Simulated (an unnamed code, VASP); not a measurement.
# SiO2 in two plane-wave programs, part 2 of 2

Wanted: the spread between two codes on one cell, functional and k mesh. The cell is taken from a series of runs on this material, whose earlier steps may have relaxed, scaled, displaced or heated it; both programs get it as it stands.

VASP 6.6.1 and the unnamed code.

So far: The structure; VASP: relaxation of cell and atoms, PBEsol.

## (3) the unnamed code: relaxation of cell and atoms, PBEsol

Level of this step: the unnamed code beside VASP: Kohn-Sham DFT, plane waves, PBEsol (unnamed code).

The unnamed code runs on its PAW soft_1 files.

The same cell, functional and mesh now go to the unnamed code.

input.yaml

```yaml
crystal:
  lattice:
    - [-4.4869243749, 4.4869243749, 2.6256220335]
    - [4.4869243749, -4.4869243749, 2.6256220335]
    - [4.4869243749, 4.4869243749, -2.6256220335]
  atoms:
    - { symbol: Si, position: [0.1768894361, 0.1768894361, 0.3537788722] }
    - { symbol: Si, position: [0.8231105639, 0.1768894361, 0.0] }
    - { symbol: Si, position: [0.1768894361, 0.8231105639, 0.0] }
    - { symbol: Si, position: [0.8231105639, 0.8231105639, 0.6462211278] }
    - { symbol: O, position: [0.5, 0.5, 0.5] }
    - { symbol: O, position: [0.0, 0.5, 0.0] }
    - { symbol: O, position: [0.5, 0.0, 0.0] }
    - { symbol: O, position: [0.0, 0.0, 0.5] }
    - { symbol: O, position: [0.0, 0.2094049122, 0.2094049122] }
    - { symbol: O, position: [0.7905950878, 0.0, 0.7905950878] }
    - { symbol: O, position: [0.2094049122, 0.0, 0.2094049122] }
    - { symbol: O, position: [0.0, 0.7905950878, 0.7905950878] }
kpoints:
  mp_grid: { grid: [4, 4, 4] }
hamiltonian:
  xc: pbesol
  pseudopotentials: { kind: paw, paw: { folder: soft_1 }, xc_functional: pbe }
scf:
  occupations: { method: fixed }
output:
  forces: true
  stress: true
  eigenvalues: true
  write_density: true
  write_potential: true
  elf: true
  volumetric_format: npy
basis:
  ecutwfc: 600.0
relax:
  adjacent_minimum: "off"
  f_tol: 0.001
  max_steps: 60
  cell: { stress_tol: 0.01 }
```

Run with:

```
> dft run input.yaml --threads 4 --pin off --max-ram 16384MiB --backend cpu --events-out ev --progress --plain --runs-dir out
```

Numbers of over 12 decimals in the logs are rounded to 6 here.

The program printed:

```text
Engine: dft, aarch64-unknown-linux-gnu
Pseudopotentials: kind: paw
Pseudopotential: Si, paw, valence charge 4, recommended cutoff 420 eV (normal), soft_1/Si.paw
Pseudopotential: O, paw, valence charge 6, recommended cutoff 420 eV (normal), soft_1/O.paw
Functional definition: PBEsol
  exchange = pbesol_x
  correlation = pbesol_c
Crystal: 12 atoms, lattice volume = 211.441 Å³
Basis set: ecut = 600 eV, 7075 PW (Γ), exchange–correlation on 120×120×120 points (8 copies of the dense FFT grid, shifted against one another)
Bands: 44, of which v1, the nominal top of the filled ones, is band 32 counted from 1 (31 counted from 0)
Symmetry: 16 space group operations
Space group: I4/mmm (ITA 139), of the structure as read, at distance tolerance 6.0e-5 Å
k-points: 13 of 64
Non-local potential: Si, projectors of the file, l = 0: 2, l = 1: 2, l = 2: 1
Non-local potential: O, projectors of the file, l = 0: 2, l = 1: 2, l = 2: 1
PAW form: soft (Blöchl's): semilocal exchange-correlation on the pseudo side does not see the compensation charge
PAW frozen core: Si, regenerated for the run's functional, and the local potential with it (the file was generated under x = pbe(κ = 0.804, μ = 0.219515), c = pbe(β = 0.066725))
PAW frozen core: O, regenerated for the run's functional, and the local potential with it (the file was generated under x = pbe(κ = 0.804, μ = 0.219515), c = pbe(β = 0.066725))
PAW one-centre angular grid: Si, 110 points (default); XC on 64 Gauss nodes
PAW one-centre angular grid: O, 110 points (default); XC on 64 Gauss nodes
Initial density: superposition of atomic densities (chi_scale 0.1, normalization cell, long waves kept (reshape's long-wave potential 0.04 eV rms))
Initial wavefunctions: pseudopotential atomic-orbital guess
Functional: x = pbesol(κ = 0.804, μ = 0.123457), c = pbesol(β = 0.046)
SCF iter   1: F=—  HF=-6993.019556 eV  |F-HF|=—  |Δ(HF+E_count)|=         —  Δρ=1.08e-1  dr2=2.29e1  ethr=3.10e-3  ⟨swp⟩=4.8  Hψ=2380  notcnv=0  defer=110
preconditioner: auto → Resta (q_TF=auto, 2.236 Å⁻¹)  ε∞=2.3  [insulator: Δε(μ)=7.231 eV  Ē_g=17.836 eV  n_scr=44 (ndim 8)  ℏωp=20.4 eV  f_vac=0.251  ε∞_Penn≈2.3]
SCF iter   2: F=—  HF=-6986.603323 eV  |F-HF|=—  |Δ(HF+E_count)|=    6.42e0  Δρ=3.83e-2  dr2=1.24e0  ethr=3.10e-3  ⟨swp⟩=3.9  Hψ=1554  notcnv=0  defer=112
SCF iter   3: F=—  HF=-6986.429176 eV  |F-HF|=—  |Δ(HF+E_count)|=   1.74e-1  Δρ=1.74e-2  dr2=3.96e-1  ethr=1.94e-3  ⟨swp⟩=2.2  Hψ=598  notcnv=0  defer=125
SCF iter   4: F=—  HF=-6986.406316 eV  |F-HF|=—  |Δ(HF+E_count)|=   2.29e-2  Δρ=1.48e-3  dr2=6.14e-3  ethr=6.19e-4  ⟨swp⟩=2.9  Hψ=918  notcnv=0  defer=127
SCF iter   5: F=—  HF=-6986.416039 eV  |F-HF|=—  |Δ(HF+E_count)|=   9.72e-3  Δρ=5.70e-4  dr2=5.19e-4  ethr=9.60e-6  ⟨swp⟩=4.2  Hψ=969  notcnv=0  defer=130
SCF iter   6: F=—  HF=-6986.416327 eV  |F-HF|=—  |Δ(HF+E_count)|=   2.88e-4  Δρ=1.21e-4  dr2=2.55e-5  ethr=8.11e-7  ⟨swp⟩=2.9  Hψ=869  notcnv=0  defer=130
SCF iter   7: F=—  HF=-6986.416445 eV  |F-HF|=—  |Δ(HF+E_count)|=   1.17e-4  Δρ=1.40e-4  dr2=2.87e-5  ethr=3.99e-8  ⟨swp⟩=2.5  Hψ=1052  notcnv=0  defer=129
SCF iter   8: F=—  HF=-6986.416438 eV  |F-HF|=—  |Δ(HF+E_count)|=   6.79e-6  Δρ=9.19e-6  dr2=1.41e-7  ethr=3.99e-8  ⟨swp⟩=2.0  Hψ=830  notcnv=0  defer=129
SCF iter   9: F=-6986.416438 eV  HF=-6986.416438 eV  |F-HF|=2.19e-10  |Δ(HF+E_count)|=   1.62e-7  Δρ=2.21e-6  dr2=9.26e-9  ethr=1.56e-10  ⟨swp⟩=22.2  Hψ=5942  notcnv=0
SCF 1 converged in 9 iterations: F = -6986.416438 eV  dr2 = 9.26e-9
  greatest PAW one-centre occupation: 0.857 electrons in one spin orbital (limit 2), on the O atom at site 11 (counted from 0), in its partial waves of l = 0
relax step   1: F+E_penalty+E_count = -6986.41643803 eV  Δ(F+E_penalty+E_count) = +0.000e0 eV  max|allowed force component| = 3.653e-3 eV/Å  Δτ_max = 0.0000 Å  P = -0.003 GPa  Ω = 211.441 Å³  (9 SCF iters, dr2 threshold 1.00e-7 eV, accepted)
Crystal: 12 atoms, lattice volume = 211.438 Å³
Initial density: handed on by an earlier stage of this run
Initial wavefunctions: those handed on with the density
iter 1 solved again at ethr=2.40e-10 eV; its pass at ethr=3.10e-3 eV (dr2=1.53e-7 eV) is discarded
SCF iter   1: F=—  HF=-6986.416442 eV  |F-HF|=—  |Δ(HF+E_count)|=         —  Δρ=8.77e-6  dr2=1.26e-7  ethr=2.40e-10  ⟨swp⟩=3.2  Hψ=2329  notcnv=0
preconditioner: auto → Resta (q_TF=auto, 2.236 Å⁻¹)  ε∞=2.6  [insulator: Δε(μ)=5.478 eV  Ē_g=16.366 eV  n_scr=44 (ndim 8)  ℏωp=20.4 eV  f_vac=0.342  ε∞_Penn≈2.6]
SCF iter   2: F=—  HF=-6986.416440 eV  |F-HF|=—  |Δ(HF+E_count)|=   2.72e-6  Δρ=4.03e-6  dr2=2.66e-8  ethr=1.97e-10  ⟨swp⟩=2.3  Hψ=844  notcnv=0
SCF iter   3: F=—  HF=-6986.416440 eV  |F-HF|=—  |Δ(HF+E_count)|=   2.57e-9  Δρ=1.49e-6  dr2=4.02e-9  ethr=4.16e-11  ⟨swp⟩=2.8  Hψ=976  notcnv=0
[...]
preconditioner: auto → Resta (q_TF=auto, 2.236 Å⁻¹)  ε∞=2.6  [insulator: Δε(μ)=5.478 eV  Ē_g=16.399 eV  n_scr=44 (ndim 8)  ℏωp=20.4 eV  f_vac=0.342  ε∞_Penn≈2.6]
SCF iter   2: F=—  HF=-6986.416439 eV  |F-HF|=—  |Δ(HF+E_count)|=   8.81e-5  Δρ=5.11e-7  dr2=2.69e-10  ethr=1.00e-12  ⟨swp⟩=5.0  Hψ=1782  notcnv=0  defer=127
SCF iter   3: F=—  HF=-6986.416440 eV  |F-HF|=—  |Δ(HF+E_count)|=   1.53e-8  Δρ=3.30e-7  dr2=9.12e-11  ethr=1.00e-12  ⟨swp⟩=1.0  Hψ=496  notcnv=0  defer=127
SCF iter   4: F=—  HF=-6986.416440 eV  |F-HF|=—  |Δ(HF+E_count)|=   2.19e-8  Δρ=1.08e-7  dr2=1.71e-11  ethr=1.00e-12  ⟨swp⟩=1.6  Hψ=505  notcnv=0  defer=127
SCF iter   5: F=—  HF=-6986.416440 eV  |F-HF|=—  |Δ(HF+E_count)|=   1.67e-9  Δρ=6.20e-8  dr2=5.05e-12  ethr=1.00e-12  ⟨swp⟩=18.5  Hψ=4782  notcnv=0
SCF iter   6: F=-6986.416440 eV  HF=-6986.416440 eV  |F-HF|=5.73e-11  |Δ(HF+E_count)|=  3.09e-11  Δρ=2.31e-8  dr2=6.24e-13  ethr=1.00e-12  ⟨swp⟩=6.0  Hψ=2389  notcnv=0
SCF 4 converged in 6 iterations: F = -6986.416440 eV  dr2 = 6.24e-13
relax step   4: F+E_penalty+E_count = -6986.41643953 eV  Δ(F+E_penalty+E_count) = +1.545e-6 eV  max|allowed force component| = 3.709e-4 eV/Å  Δτ_max = 0.0000 Å  P = -0.000 GPa  Ω = 211.432 Å³  stress off target by 6.56e-4 GPa  SCF on the basis re-selected at this cell (its energy is not comparable with the rows above)  (6 SCF iters)
basis re-selected at this cell: Δ(F+E_penalty+E_count) = +1.545e-6 eV, ΔP = -0.000 GPa vs the last step (what re-selecting the basis moved, of the pressure what is left beyond the Pulay correction that the steps carried, after the strain that the cell walked since its last selection, with what the two solves' SCF thresholds leave and, on support functions, any second-order correction that the steps lacked; it is no m [...]
WARN: The input density's exchange-correlation potential varies sharply where the density is thin. Do not read a vacuum level from v_tot or v_xc, or from such a field of the output density. On a cell that repeats whose density bears no net charge and no dipole along the vacuum's axis use v_es (v_loc + v_h of the components); under efield.dipole_correction with no amplitude use v_es + v_field, which holds any external [...]
SCF converged after 6 iterations
Free energy (F): -6986.416440 eV
Harris-Foulkes:  -6986.416440 eV  (|F-HF|=5.73e-11)
Internal energy: -6986.416440 eV  (E = F + TS)
E sigma→0 (E₀):  -6986.416440 eV
Fermi energy:    -0.196533 eV
--- Per-component energies (eV) ---
  E_band       = -461.453509
  E_kinetic    = 1549.750257
  E_local      = -5459.239754  (includes V_loc(G=0)·N_el)
  E_nonlocal   = 511.322283
  E_hartree    = 2111.901793
  E_xc         = -791.956283
  E_vxc        = -920.421804  (∫ρ·V_xc dr)
  E_paw        = -3257.759718  (= ΣΔE_a)
  E_vpaw       = -366.669701  (= ΣTr[D̂ρ^β])
  E_aug_tail   = 0.001636  (compensation charges beyond the density's cutoff)
  E_ewald      = -1650.845199
  E_core_change = 0.408546  (= ΣΔE_core)
  E_smearing   = -0.000000  (= −TS)
  E_closure    = 0.000000  (closes the sum)
  Σ components = -6986.416440   (vs F -6986.416440, Δ=0.00e0)
--- Forces (eV/Å), atoms counted from 1 ---
  atom   1  Si    -0.00014906    -0.00014906     0.00000000
  atom   2  Si    -0.00014906     0.00014906    -0.00000000
  atom   3  Si     0.00014906    -0.00014906     0.00000000
  atom   4  Si     0.00014906     0.00014906    -0.00000000
  atom   5  O     -0.00000000    -0.00000000     0.00000000
  atom   6  O     -0.00000000    -0.00000000     0.00000000
  atom   7  O     -0.00000000     0.00000000    -0.00000000
  atom   8  O     -0.00000000    -0.00000000    -0.00000000
  atom   9  O      0.00037091    -0.00000000     0.00000000
  atom  10  O     -0.00000000    -0.00037091    -0.00000000
  atom  11  O      0.00000000     0.00037091    -0.00000000
  atom  12  O     -0.00037091     0.00000000    -0.00000000
  max |Σ_I F_I| component: 6.51e-19 eV/Å
--- Stress (GPa, compression-positive) ---
       -0.000204       0.000000       0.000000
        0.000000      -0.000204       0.000000
        0.000000       0.000000      -0.000656
  P = ⅓ Tr σ = -0.0004 GPa (-0.004 kbar)
--- Band table (eV; the first three rows and the last of 13) ---
  k-point 0: bands = [... 28 lower, -1.0316, -0.8603, -0.2114, -0.1989, 5.2819, 8.1935, 8.2076, 8.6323, ... 8 higher]
  k-point 1: bands = [... 28 lower, -0.7708, -0.7546, -0.3557, -0.2873, 5.6498, 7.7617, 8.2768, 8.7244, ... 8 higher]
  k-point 2: bands = [... 28 lower, -0.6449, -0.5854, -0.5735, -0.4383, 6.4103, 6.8358, 8.3625, 8.5522, ... 8 higher]
  k-point 12: bands = [... 28 lower, -1.1953, -0.3855, -0.1965, -0.1965, 7.3484, 7.3484, 7.4941, 8.0299, ... 8 higher]
--- Relaxed structure (3 steps of the walk, 3 accepted, 1 SCFs on fresh bases) ---
  F+E_penalty+E_count = -6986.41643953 eV   max|allowed force component| = 3.709e-4 eV/Å   (the final SCF, on the basis selected at the relaxed cell)
  cell:  # Å, volume = 211.4319 Å³
    - [-4.486636, 4.486636, 2.625843]
    - [4.486636, -4.486636, 2.625843]
    - [4.486636, 4.486636, -2.625843]
  atoms:
    - { symbol: Si, position: [0.176904, 0.176904, 0.353808] }
    - { symbol: Si, position: [0.823096, 0.176904, 0.0] }
    - { symbol: Si, position: [0.176904, 0.823096, 0.0] }
    - { symbol: Si, position: [0.823096, 0.823096, 0.646192] }
    - { symbol: O, position: [0.5, 0.5, 0.5] }
    - { symbol: O, position: [5.551115123125783e-17, 0.5, 0.0] }
    - { symbol: O, position: [0.5, 5.551115123125783e-17, 0.0] }
    - { symbol: O, position: [-5.551115123125783e-17, -5.551115123125783e-17, 0.5] }
    - { symbol: O, position: [0, 0.209424, 0.209424] }
    - { symbol: O, position: [0.790576, 0, 0.790576] }
    - { symbol: O, position: [0.209424, 0, 0.209424] }
    - { symbol: O, position: [0, 0.790576, 0.790576] }
```

It took 15 s on 4 threads of Arm Neoverse V1, shared host; peak memory 0.81 GiB.

## (4) Comparison

Known differences besides the potentials themselves: fixed occupations in the unnamed code, narrow Gaussian smearing in VASP; the unnamed code makes its cores anew for this functional, VASP keeps those of its PBE data sets; the unnamed code adds a Pulay correction to the stress that steers its cell, VASP none. Total energies have different zeros and are not compared.

The two programs side by side:

```csv
quantity,unnamed code,VASP,difference
volume (Å³),211.43,211.66,-0.11 %
"edge a after relaxation, in the typed setting (Å)",6.867,6.869,-0.03 %
```

## (5) Summary of results

| Quantity | Value |
| --- | --- |
| difference in volume (relaxation of cell and atoms, PBEsol) | -0.11 % |

What this shows: The difference in volume is -0.11 % (relaxation of cell and atoms, PBEsol), within the 1.2 % picked in this series as the mark of a large difference, as far as the stopping tolerances let one tell. 1 further pair of this series is not shown here. How closely two codes agree says nothing of how well the functional describes the real material.

[Lines on the potential files, build, host, timing and source positions are cut from VASP's logs without a mark.]

[Logs are printed without paths, hosts, clocks, repeated set-up lines and the standing remarks that a program may print on its own settings, such as how far it seeks lower states.]

[Hosts, paths, dates, database ids (printed as entryN), source tags and the programs' standing remarks are cut or masked in the printed files.]

[VASP runs that did not converge can be left out without a line of their own.]
